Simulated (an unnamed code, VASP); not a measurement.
# Cross-check of KI between VASP and the unnamed code

One calculation is typed for both programs; each brings its own data sets and cutoff. How far apart do they land? The cell is taken from a series of VASP runs on this material, whose earlier steps may have relaxed, scaled or displaced it; both programs get it as it stands. Other levels of theory on this material are compared in a session of their own.

Program: the unnamed code. Level of theory: plane waves, with VASP 6.6.1 beside it; single point at LDA, spin-orbit coupling. Results are calculated unless marked as measured.

**1. The structure**

The structure is cubic, space group Pm-3m (No. 221). The conventional cell has a = 4.291 Å, b = 4.291 Å, c = 4.291 Å, α = 90.00°, β = 90.00°, γ = 90.00°. Nearest to K lie 8 I at 3.72 Å. I has 8 K at 3.72 Å nearest. Farther neighbours and most contacts between anions are not listed.

**2. VASP: single point, LDA, spin-orbit coupling**

A single point gives forces, pressure and levels at one fixed geometry, so differences don't come from the geometry; what else differs is listed under the comparison.

Lines of VASP's logs that name or quote its potential files are left out.

Contents of INCAR:

```
SYSTEM = KI
PREC = Accurate
ENCUT = 400
EDIFF = 1E-08
NELM = 100
ISMEAR = 0
SIGMA = 0.02
LREAL = .FALSE.
ALGO = Normal
GGA = CA
LNONCOLLINEAR = .TRUE.
MAGMOM = 0 0 0 0 0 0
NBANDS = 28
GGA_COMPAT = .FALSE.
LASPH = .TRUE.
LSORBIT = .TRUE.
LORBIT = 11
LWAVE = .FALSE.
LCHARG = .FALSE.
KPAR = 4
```

Contents of POSCAR:

```
KI
1.0
    4.2911970000      0.0000000000      0.0000000000
    0.0000000000      4.2911970000      0.0000000000
    0.0000000000      0.0000000000      4.2911970000
K I
1 1
Direct
    0.0000000000      0.0000000000      0.0000000000
    0.5000000000      0.5000000000      0.5000000000
```

Contents of KPOINTS:

```
Automatic mesh
0
Gamma
6 6 6
0 0 0
```

Contents of KPOINTS_OPT:

```
points round the band edges
26
Reciprocal
  0.5000000000   0.5000000000   0.0000000000 1
  0.0000000000   0.0000000000   0.0000000000 1
  0.4945362783   0.5000000000   0.0000000000 1
  0.5054637217   0.5000000000   0.0000000000 1
  0.5000000000   0.4945362783   0.0000000000 1
  0.5000000000   0.5054637217   0.0000000000 1
  0.5000000000   0.5000000000  -0.0054637217 1
  0.5000000000   0.5000000000   0.0054637217 1
  0.4795110436   0.5000000000   0.0000000000 1
  0.5204889564   0.5000000000   0.0000000000 1
  0.5000000000   0.4795110436   0.0000000000 1
  0.5000000000   0.5204889564   0.0000000000 1
  0.5000000000   0.5000000000  -0.0204889564 1
  0.5000000000   0.5000000000   0.0204889564 1
 -0.0054637217   0.0000000000   0.0000000000 1
  0.0054637217   0.0000000000   0.0000000000 1
  0.0000000000  -0.0054637217   0.0000000000 1
  0.0000000000   0.0054637217   0.0000000000 1
  0.0000000000   0.0000000000  -0.0054637217 1
  0.0000000000   0.0000000000   0.0054637217 1
 -0.0204889564   0.0000000000   0.0000000000 1
  0.0204889564   0.0000000000   0.0000000000 1
  0.0000000000  -0.0204889564   0.0000000000 1
  0.0000000000   0.0204889564   0.0000000000 1
  0.0000000000   0.0000000000  -0.0204889564 1
  0.0000000000   0.0000000000   0.0204889564 1
```

PAW data sets: K_sv and I (LDA family, release 64).

Command:

```
mpirun -np 4 vasp_ncl
```

Numbers of over 12 decimals in the logs are rounded to 6 here.

What it wrote:

```text
[banner, memory and clock lines left out]
running    4 mpi-ranks, on    1 nodes
 distrk:  each k-point on    1 cores,    4 groups
 distr:  one band on    1 cores,    1 groups

 POSCAR found type information on POSCAR K I
 POSCAR found :  2 types and       2 ions
 LDA part: xc-table for (Slater(with rela. corr.)+CA(PZ))
 , standard interpolation
 POSCAR, INCAR and KPOINTS ok, starting setup
 FFT: planning ... GRIDC
 FFT: planning ... GRID_SOFT
 FFT: planning ... GRID
 WAVECAR not read
 entering main loop
       N       E                     dE             d eps       ncg     rms          rms(c)
DAV:   1     0.889828494534E+02    0.88983E+02   -0.56453E+03  1120   0.803E+02
DAV:   2     0.111621688265E+01   -0.87867E+02   -0.83562E+02  1352   0.235E+02
DAV:   3    -0.607415286595E+01   -0.71904E+01   -0.71528E+01  1832   0.561E+01
DAV:   4    -0.630203137054E+01   -0.22788E+00   -0.22720E+00  1632   0.965E+00
DAV:   5    -0.630722454587E+01   -0.51932E-02   -0.51923E-02  1644   0.124E+00    0.436E+00
DAV:   6    -0.621195845933E+01    0.95266E-01   -0.60719E-02  1428   0.209E+00    0.289E+00
DAV:   7    -0.618931804831E+01    0.22640E-01   -0.45150E-02  1488   0.126E+00    0.197E+00
DAV:   8    -0.618690566318E+01    0.24124E-02   -0.13251E-02  1612   0.734E-01    0.494E-01
DAV:   9    -0.618631858026E+01    0.58708E-03   -0.60009E-03  1428   0.476E-01    0.109E-01
DAV:  10    -0.618631514293E+01    0.34373E-05   -0.22516E-04  1568   0.970E-02    0.630E-02
DAV:  11    -0.618632525793E+01   -0.10115E-04   -0.30623E-05  1640   0.283E-02    0.317E-02
DAV:  12    -0.618632821735E+01   -0.29594E-05   -0.16126E-05  1480   0.273E-02    0.594E-03
DAV:  13    -0.618632836690E+01   -0.14955E-06   -0.32109E-07  1596   0.391E-03    0.467E-03
DAV:  14    -0.618632836347E+01    0.34247E-08   -0.49080E-08  1648   0.147E-03
   1 F= -.61863284E+01 E0= -.61863284E+01  d E =-.469793E-16  mag=     0.0000    -0.0000     0.0000
 Start KPOINTS_OPT (optional k-point list driver)
k-point batch [1-20\26]
       N       E                     dE             ncg
DAV:   1    -0.114119125840E+04   -0.67622E+04     1120
DAV:   2    -0.287718647292E+04   -0.17360E+04     1384
DAV:   3    -0.301335021429E+04   -0.13616E+03     1840
DAV:   4    -0.301680537246E+04   -0.34552E+01     1560
DAV:   5    -0.301690229685E+04   -0.96924E-01     1752
DAV:   6    -0.301690401265E+04   -0.17158E-02     1624
DAV:   7    -0.301690405851E+04   -0.45861E-04     1776
DAV:   8    -0.301690405966E+04   -0.11444E-05     1588
DAV:   9    -0.301690405970E+04   -0.38473E-07     1620
DAV:  10    -0.301690405970E+04   -0.19968E-08     1056
k-point batch [21-26\26]
       N       E                     dE             ncg
DAV:   1     0.319859328145E+04   -0.29848E+03      336
DAV:   2     0.263301954482E+04   -0.56557E+03      424
DAV:   3     0.259201582455E+04   -0.41004E+02      544
DAV:   4     0.259083887811E+04   -0.11769E+01      472
DAV:   5     0.259079518427E+04   -0.43694E-01      500
DAV:   6     0.259079442046E+04   -0.76381E-03      500
DAV:   7     0.259079440110E+04   -0.19357E-04      528
DAV:   8     0.259079440062E+04   -0.47607E-06      476
DAV:   9     0.259079440061E+04   -0.17462E-07      496
DAV:  10     0.259079440060E+04   -0.69122E-09      340
```

OUTCAR, selected parts (step 2):

```text
ion  position               nearest neighbor table
   1  0.000  0.000  0.000-
   2  0.500  0.500  0.500-

  LATTYP: Found a simple cubic cell.
 ALAT       =     4.2911970000

 Subroutine GETGRP returns: Found 48 space group operations
 (whereof 48 operations were pure point group operations)

The static configuration has the point symmetry O_h .

 Found     20 irreducible k-points:

   k-points           NKPTS =     20   k-points in BZ     NKDIM =     20   number of bands    NBANDS=     28

   dimension x,y,z NGX =    28 NGY =   28 NGZ =   28
   dimension x,y,z NGXF=    56 NGYF=   56 NGZF=   56

   ENCUT  =  400.0 eV  29.40 Ry    5.42 a.u.   7.00  7.00  7.00*2*pi/ulx,y,z

   NELECT =      16.0000    total number of electrons

 k-points in reciprocal lattice and weights: Automatic mesh
   0.00000000  0.00000000  0.00000000       0.005
   0.16666667  0.00000000  0.00000000       0.028
   0.33333333  0.00000000  0.00000000       0.028
   0.50000000  0.00000000  0.00000000       0.014
   0.16666667  0.16666667  0.00000000       0.056
   0.33333333  0.16666667  0.00000000       0.111
   0.50000000  0.16666667  0.00000000       0.056
   0.33333333  0.33333333  0.00000000       0.056
   0.50000000  0.33333333  0.00000000       0.056
[...]
0.50000000  0.50000000  0.33333333       0.028
   0.50000000  0.50000000  0.50000000       0.005

 average (electrostatic) potential at core
       1 -35.3012       2 -94.1486

 E-fermi :   0.8475

 k-point     1 :       0.0000    0.0000    0.0000
  band No.  band energies     occupation
    ...
     12      -0.3912      1.00000
     13       0.6276      1.00000
     14       0.6276      1.00000
     15       0.6276      1.00000
     16       0.6276      1.00000
     17       3.6736      0.00000
     18       3.6736      0.00000
     19       5.2215      0.00000
     20       5.2215      0.00000
     21       5.2215      0.00000
    ...

 k-point     2 :       0.1667    0.0000    0.0000
  band No.  band energies     occupation
    ...
     12      -0.6799      1.00000
     13       0.2519      1.00000
     14       0.2519      1.00000
     15       0.6460      1.00000
     16       0.6460      1.00000
     17       4.2772      0.00000
     18       4.2772      0.00000
     19       5.4189      0.00000
     20       5.4189      0.00000
     21       5.8902      0.00000
    ...

 k-point     3 :       0.3333    0.0000    0.0000
  band No.  band energies     occupation
    ...
     12      -1.4308      1.00000
     13       0.0960      1.00000
     14       0.0960      1.00000
     15       0.6827      1.00000
     16       0.6827      1.00000
     17       5.2483      0.00000
     18       5.2483      0.00000
     19       5.9885      0.00000
     20       5.9885      0.00000
     21       7.1476      0.00000
    ...

  Total       -0.8122392     -0.8122392     -0.8122392      0.0000000      0.0000000     -0.0000000
  in kB      -16.4686946    -16.4686946    -16.4686946      0.0000000      0.0000000     -0.0000000
  external PRESSURE =     -16.4686946 kB  Pullay stress =       0.0000000 kB

  energy-cutoff  :      400.00
  volume of cell :       79.02
      direct lattice vectors                 reciprocal lattice vectors
     4.291197000  0.000000000  0.000000000     0.233035211  0.000000000  0.000000000
     0.000000000  4.291197000  0.000000000     0.000000000  0.233035211  0.000000000
     0.000000000  0.000000000  4.291197000     0.000000000  0.000000000  0.233035211

 POSITION                                       TOTAL-FORCE (eV/Angst)
 -----------------------------------------------------------------------------------
      0.00000      0.00000      0.00000         0.000000      0.000000      0.000000
      2.14560      2.14560      2.14560         0.000000      0.000000      0.000000
 -----------------------------------------------------------------------------------
    total drift:                               -0.000000      0.000000      0.000000

  FREE ENERGIE OF THE ION-ELECTRON SYSTEM (eV)
  ---------------------------------------------------
  free  energy   TOTEN  =        -6.1863283635 eV

  energy  without entropy=       -6.1863283635  energy(sigma->0) =       -6.18632836

 Spin-Orbit-Coupling matrix elements
 Ion:    1  E_soc:     -0.0088853
 Ion:    2  E_soc:     -0.2652734

 total charge
# of ion       s       p       d       tot
------------------------------------------
    1        1.954   5.553   0.021   7.528
    2        1.502   2.823   0.003   4.328
--------------------------------------------------
tot          3.456   8.375   0.024  11.855

 magnetization (x)
# of ion       s       p       d       tot
------------------------------------------
    1        0.000   0.000  -0.000   0.000
    2        0.000   0.000   0.000   0.000
--------------------------------------------------
tot          0.000   0.000  -0.000   0.000

 magnetization (y)
# of ion       s       p       d       tot
------------------------------------------
    1        0.000   0.000   0.000   0.000
    2        0.000   0.000  -0.000  -0.000
--------------------------------------------------
tot          0.000   0.000  -0.000   0.000

 magnetization (z)
# of ion       s       p       d       tot
------------------------------------------
    1       -0.000   0.000   0.000  -0.000
    2        0.000   0.000   0.000   0.000
--------------------------------------------------
tot         -0.000   0.000   0.000  -0.000

[... 3 further parts left out ...]
```

The run ends at a pressure of -1.65 GPa.

**3. The unnamed code: single point, LDA, spin-orbit coupling**

The unnamed code runs on its fully relativistic PAW (standard-fr) files.

The same cell, functional (in two slightly different forms), mesh and smearing now go to the unnamed code, which takes its cutoff from its data sets.

Contents of input.yaml:

```yaml
crystal:
  lattice:
    - [4.291197, 0.0, 0.0]
    - [0.0, 4.291197, 0.0]
    - [0.0, 0.0, 4.291197]
  atoms:
    - { symbol: K, position: [0.0, 0.0, 0.0] }
    - { symbol: I, position: [0.5, 0.5, 0.5] }
hamiltonian:
  xc: lda
  pseudopotentials: { kind: paw_fr }
magnetization:
  noncollinear: true
  spin_orbit: true
kpoints:
  mp_grid: { grid: [6, 6, 6] }
scf:
  occupations: { method: gaussian, width: 0.02 }
  n_extra_bands: 8
output:
  forces: true
  stress: true
  eigenvalues: true
```

Command:

```
dft run input.yaml --threads 2 --pin off --max-ram 4608MiB --backend cpu --events-out ev --progress --plain --runs-dir out
```

What it wrote:

```text
scf.n_extra_bands = 8 over 26 filled bands (N_el = 26.0): the run solves 34 bands
Engine: dft, aarch64-unknown-linux-gnu
Pseudopotentials: kind: paw_fr
Pseudopotential: K, paw_fr, valence charge 9, recommended cutoff 420 eV (normal), K.paw#standard-fr
Pseudopotential: I, paw_fr, valence charge 17, recommended cutoff 420 eV (normal), I.paw#standard-fr
Functional definition: SPW92
  exchange = slater_x
  correlation = pw_c
non-collinear run that drives no moment, with spin-orbit: no starting moment large enough to seed its density (crystal.atoms[].spin), no starting occupations that ask for one, no magnetisation constraint and no magnetic field, so the semilocal B_xc is pinned to zero
Crystal: 2 atoms, lattice volume = 79.020 Å³
Basis set: ecut = 420 eV, 1551 PW (Γ)
Bands: 34, of which v1, the nominal top of the filled ones, is band 26 counted from 1 (25 counted from 0)
Symmetry: 48 space group operations + 48 with time reversal
Magnetic group: BNS 221.93 (UNI 1595), of the structure as read, at distance tolerance 4.3e-5 Å
k-points: 20 of 216
Projection manifold: j_resolved (fully-relativistic pseudo-atomic orbitals)
Non-local potential: K, projectors of the file, l = 0: 3, l = 1: 4, l = 2: 4
Non-local potential: I, projectors of the file, l = 0: 2, l = 1: 4, l = 2: 4, l = 3: 4
PAW form: soft (Blöchl's): semilocal exchange-correlation on the pseudo side does not see the compensation charge
PAW frozen core: K, regenerated for the run's functional, and the local potential with it (the file was generated under x = pbe(κ = 0.804, μ = 0.219515), c = pbe(β = 0.066725))
PAW frozen core: I, regenerated for the run's functional, and the local potential with it (the file was generated under x = pbe(κ = 0.804, μ = 0.219515), c = pbe(β = 0.066725))
PAW one-centre angular grid: K, 110 points (default); XC on 64 Gauss nodes
PAW one-centre angular grid: I, 590 points (default); XC on 64 Gauss nodes
Initial density: superposition of atomic densities (chi_scale 0.1, normalization cell, long waves kept (reshape's long-wave potential 0.00 eV rms))
Initial wavefunctions: pseudopotential atomic-orbital guess
Functional: x = slater, c = lda
SCF iter   1: F=—  HF=-8859.155705 eV  |F-HF|=—  |Δ(HF+E_count)|=         —  Δρ=4.25e-2  dr2=2.90e0  dr2_m=0.00e0 (ungated)  ethr=3.10e-3  |M|=0.00e0 ∫|m|=0.00e0 μB  |m|>n=0.0e0 m-floor=0.0e0 τ_xc=0.0e0  β_m=0.30  ⟨swp⟩=11.6  Hψ=2301  notcnv=0
preconditioner: auto → Resta (q_TF=auto, 2.267 Å⁻¹)  ε∞=3.2  [insulator: Δε(μ)=1.526 eV  Ē_g=8.025 eV  σ=0.020 eV  W_gap=1.00  n_scr=18 (ndim 8)  ℏωp=11.8 eV  f_vac=0.000  D(μ)=0.00/eV (n_scr^D=0)  ε∞_Penn≈3.2]
spin=Noncollinear: Resta preconditioning applied to the charge; magnetization (m_x, m_y, m_z) channels mix plain (no charge-response kernel on spin).
SCF iter   2: F=—  HF=-8858.383563 eV  |F-HF|=—  |Δ(HF+E_count)|=   7.72e-1  Δρ=2.49e-2  dr2=1.08e0  dr2_m=0.00e0 (ungated)  ethr=3.10e-3  |M|=0.00e0 ∫|m|=0.00e0 μB  |m|>n=0.0e0 m-floor=0.0e0 τ_xc=0.0e0  β_m=0.52  ⟨swp⟩=3.9  Hψ=653  notcnv=0  defer=54
SCF iter   3: F=—  HF=-8857.921519 eV  |F-HF|=—  |Δ(HF+E_count)|=   4.62e-1  Δρ=5.24e-3  dr2=3.35e-2  dr2_m=0.00e0 (ungated)  ethr=3.10e-3  |M|=0.00e0 ∫|m|=0.00e0 μB  |m|>n=0.0e0 m-floor=0.0e0 τ_xc=0.0e0  β_m=0.76  ⟨swp⟩=4.2  Hψ=624  notcnv=0  defer=54
SCF iter   4: F=—  HF=-8857.911501 eV  |F-HF|=—  |Δ(HF+E_count)|=   1.00e-2  Δρ=1.53e-3  dr2=3.48e-3  dr2_m=0.00e0 (ungated)  ethr=1.29e-4  |M|=0.00e0 ∫|m|=0.00e0 μB  |m|>n=0.0e0 m-floor=0.0e0 τ_xc=0.0e0  β_m=0.82  ⟨swp⟩=4.7  Hψ=695  notcnv=0  defer=54
SCF iter   5: F=—  HF=-8857.910550 eV  |F-HF|=—  |Δ(HF+E_count)|=   9.51e-4  Δρ=3.12e-4  dr2=1.08e-4  dr2_m=0.00e0 (ungated)  ethr=1.34e-5  |M|=0.00e0 ∫|m|=0.00e0 μB  |m|>n=0.0e0 m-floor=0.0e0 τ_xc=0.0e0  β_m=0.89  ⟨swp⟩=2.3  Hψ=467  notcnv=0  defer=54
SCF iter   6: F=—  HF=-8857.910561 eV  |F-HF|=—  |Δ(HF+E_count)|=   1.11e-5  Δρ=5.04e-5  dr2=2.17e-6  dr2_m=0.00e0 (ungated)  ethr=4.16e-7  |M|=0.00e0 ∫|m|=0.00e0 μB  |m|>n=0.0e0 m-floor=0.0e0 τ_xc=0.0e0  β_m=0.94  ⟨swp⟩=2.0  Hψ=457  notcnv=0  defer=54
SCF iter   7: F=—  HF=-8857.910562 eV  |F-HF|=—  |Δ(HF+E_count)|=   3.32e-7  Δρ=8.97e-6  dr2=1.60e-7  dr2_m=0.00e0 (ungated)  ethr=8.35e-9  |M|=0.00e0 ∫|m|=0.00e0 μB  |m|>n=0.0e0 m-floor=0.0e0 τ_xc=0.0e0  β_m=0.97  ⟨swp⟩=2.5  Hψ=530  notcnv=0  defer=54
SCF iter   8: F=-8857.910562 eV  HF=-8857.910562 eV  |F-HF|=1.16e-9  |Δ(HF+E_count)|=   1.40e-9  Δρ=2.06e-6  dr2=7.67e-9  dr2_m=0.00e0 (ungated)  ethr=3.85e-10  |M|=0.00e0 ∫|m|=0.00e0 μB  |m|>n=0.0e0 m-floor=0.0e0 τ_xc=0.0e0  ⟨swp⟩=15.8  Hψ=1922  notcnv=0
SCF 1 converged in 8 iterations: F = -8857.910562 eV  dr2 = 7.67e-9
  greatest PAW one-centre occupation: 0.999 electrons in one spin orbital (limit 2), on the I atom at site 1 (counted from 0), in its partial waves of l = 2
SCF converged after 8 iterations
Magnetization: |M| = 0.0000 μB,  M = (+0.0000, +0.0000, +0.0000) μB
Absolute magnetization: 0.0000 μB (∫|m|)
  site 0: m = (+0.0000, +0.0000, +0.0000) μB, |m| = 0.0000 μB  (R = 1.53 Å)
  site 1: m = (+0.0000, +0.0000, +0.0000) μB, |m| = 0.0000 μB  (R = 1.53 Å)
Free energy (F): -8857.910562 eV
Harris-Foulkes:  -8857.910562 eV  (|F-HF|=1.16e-9)
Internal energy: -8857.910562 eV  (E = F + TS)
E sigma→0 (E₀):  -8857.910562 eV
Fermi energy:    5.128607 eV
--- Per-component energies (eV) ---
  E_band       = -501.387822
  E_kinetic    = 443.291155
  E_local      = -2654.535360  (includes V_loc(G=0)·N_el)
  E_nonlocal   = -69.156617
  E_hartree    = 1261.466572
  E_xc         = -260.346142
  E_vxc        = -292.231078  (∫ρ·V_xc dr)
  E_paw        = -5406.586820  (= ΣΔE_a)
  E_vpaw       = -451.688392  (= ΣTr[D̂ρ^β])
  E_aug_tail   = 0.000057  (compensation charges beyond the density's cutoff)
  E_ewald      = -2173.089753
  E_core_change = 1.046346  (= ΣΔE_core)
  E_smearing   = -0.000000  (= −TS)
  E_closure    = -0.000000  (closes the sum)
  Σ components = -8857.910562   (vs F -8857.910562, Δ=0.00e0)
--- Forces (eV/Å), atoms counted from 1 ---
  atom   1  K     -0.00000000     0.00000000    -0.00000000
  atom   2  I      0.00000000    -0.00000000     0.00000000
  max |Σ_I F_I| component: 1.41e-29 eV/Å
--- Stress (GPa, compression-positive) ---
       -1.684692      -0.000000       0.000000
       -0.000000      -1.684692       0.000000
        0.000000       0.000000      -1.684692
  P = ⅓ Tr σ = -1.6847 GPa (-16.847 kbar)
--- Band table (eV; the first three rows and the last of 20) ---
  k-point 0: bands = [... 22 lower, 3.5622, 3.5622, 3.5622, 3.5622, 6.5916, 6.5916, 8.1657, 8.1657, ... 4 higher]
  k-point 1: bands = [... 22 lower, 3.1805, 3.1805, 3.5807, 3.5807, 7.1964, 7.1964, 8.3630, 8.3630, ... 4 higher]
  k-point 2: bands = [... 22 lower, 3.0118, 3.0118, 3.6175, 3.6175, 8.1705, 8.1705, 8.9314, 8.9314, ... 4 higher]
  k-point 19: bands = [... 22 lower, 2.1607, 2.1607, 2.1607, 2.1607, 9.0076, 9.0076, 9.0301, 9.0301, ... 4 higher]
```

It took 5.2 s on 2 threads of Arm Neoverse V2, shared host; peak memory 0.46 GiB.

The run ends at a pressure of -1.68 GPa.

**4. Comparison**

Known differences besides the potentials themselves: spin-orbit coupling enters by fully relativistic files in the unnamed code and inside the spheres in VASP; the two LDA forms differ slightly; the data sets hold 26 valence electrons in the unnamed code (fully relativistic PAW (standard-fr) files) and 16 in VASP; the cutoff is 420 eV in the unnamed code and 400 eV in VASP; VASP's log shows a relativistic correction to its local exchange, the unnamed code's none. Total energies have different zeros and are not compared.

Compared:

| quantity | unnamed code | VASP | difference |
| --- | --- | --- | --- |
| pressure (GPa) | -1.68 | -1.65 | -0.04 |
| gap on the k mesh (eV) | 2.926 | 2.933 | -0.007 |

A gap on the mesh is an upper bound, since the band edges may lie between its points. The unnamed code's pressure holds a Pulay correction of 0.02 GPa; VASP's holds none.

**5. Summary of results**

| Quantity | Value |
| --- | --- |
| difference in gap on the k mesh (single point, LDA, spin-orbit coupling) | -0.0072 eV |

What this shows: The difference in gap on the k mesh is -0.0072 eV (single point, LDA, spin-orbit coupling), within the 0.08 eV picked in this series as the mark of a large difference. 4 further runs of this series are not shown here. How closely two codes agree says nothing of how well the functional describes the real material.

[Lines on the potential files, build, host, timing and source positions are cut from VASP's logs without a mark.]

[Logs are printed without paths, hosts, clocks, repeated set-up lines and the standing remarks that a program may print on its own settings, such as how far it seeks lower states.]

[Hosts, paths, dates, database ids (printed as entryN), source tags and the programs' standing remarks are cut or masked in the printed files.]
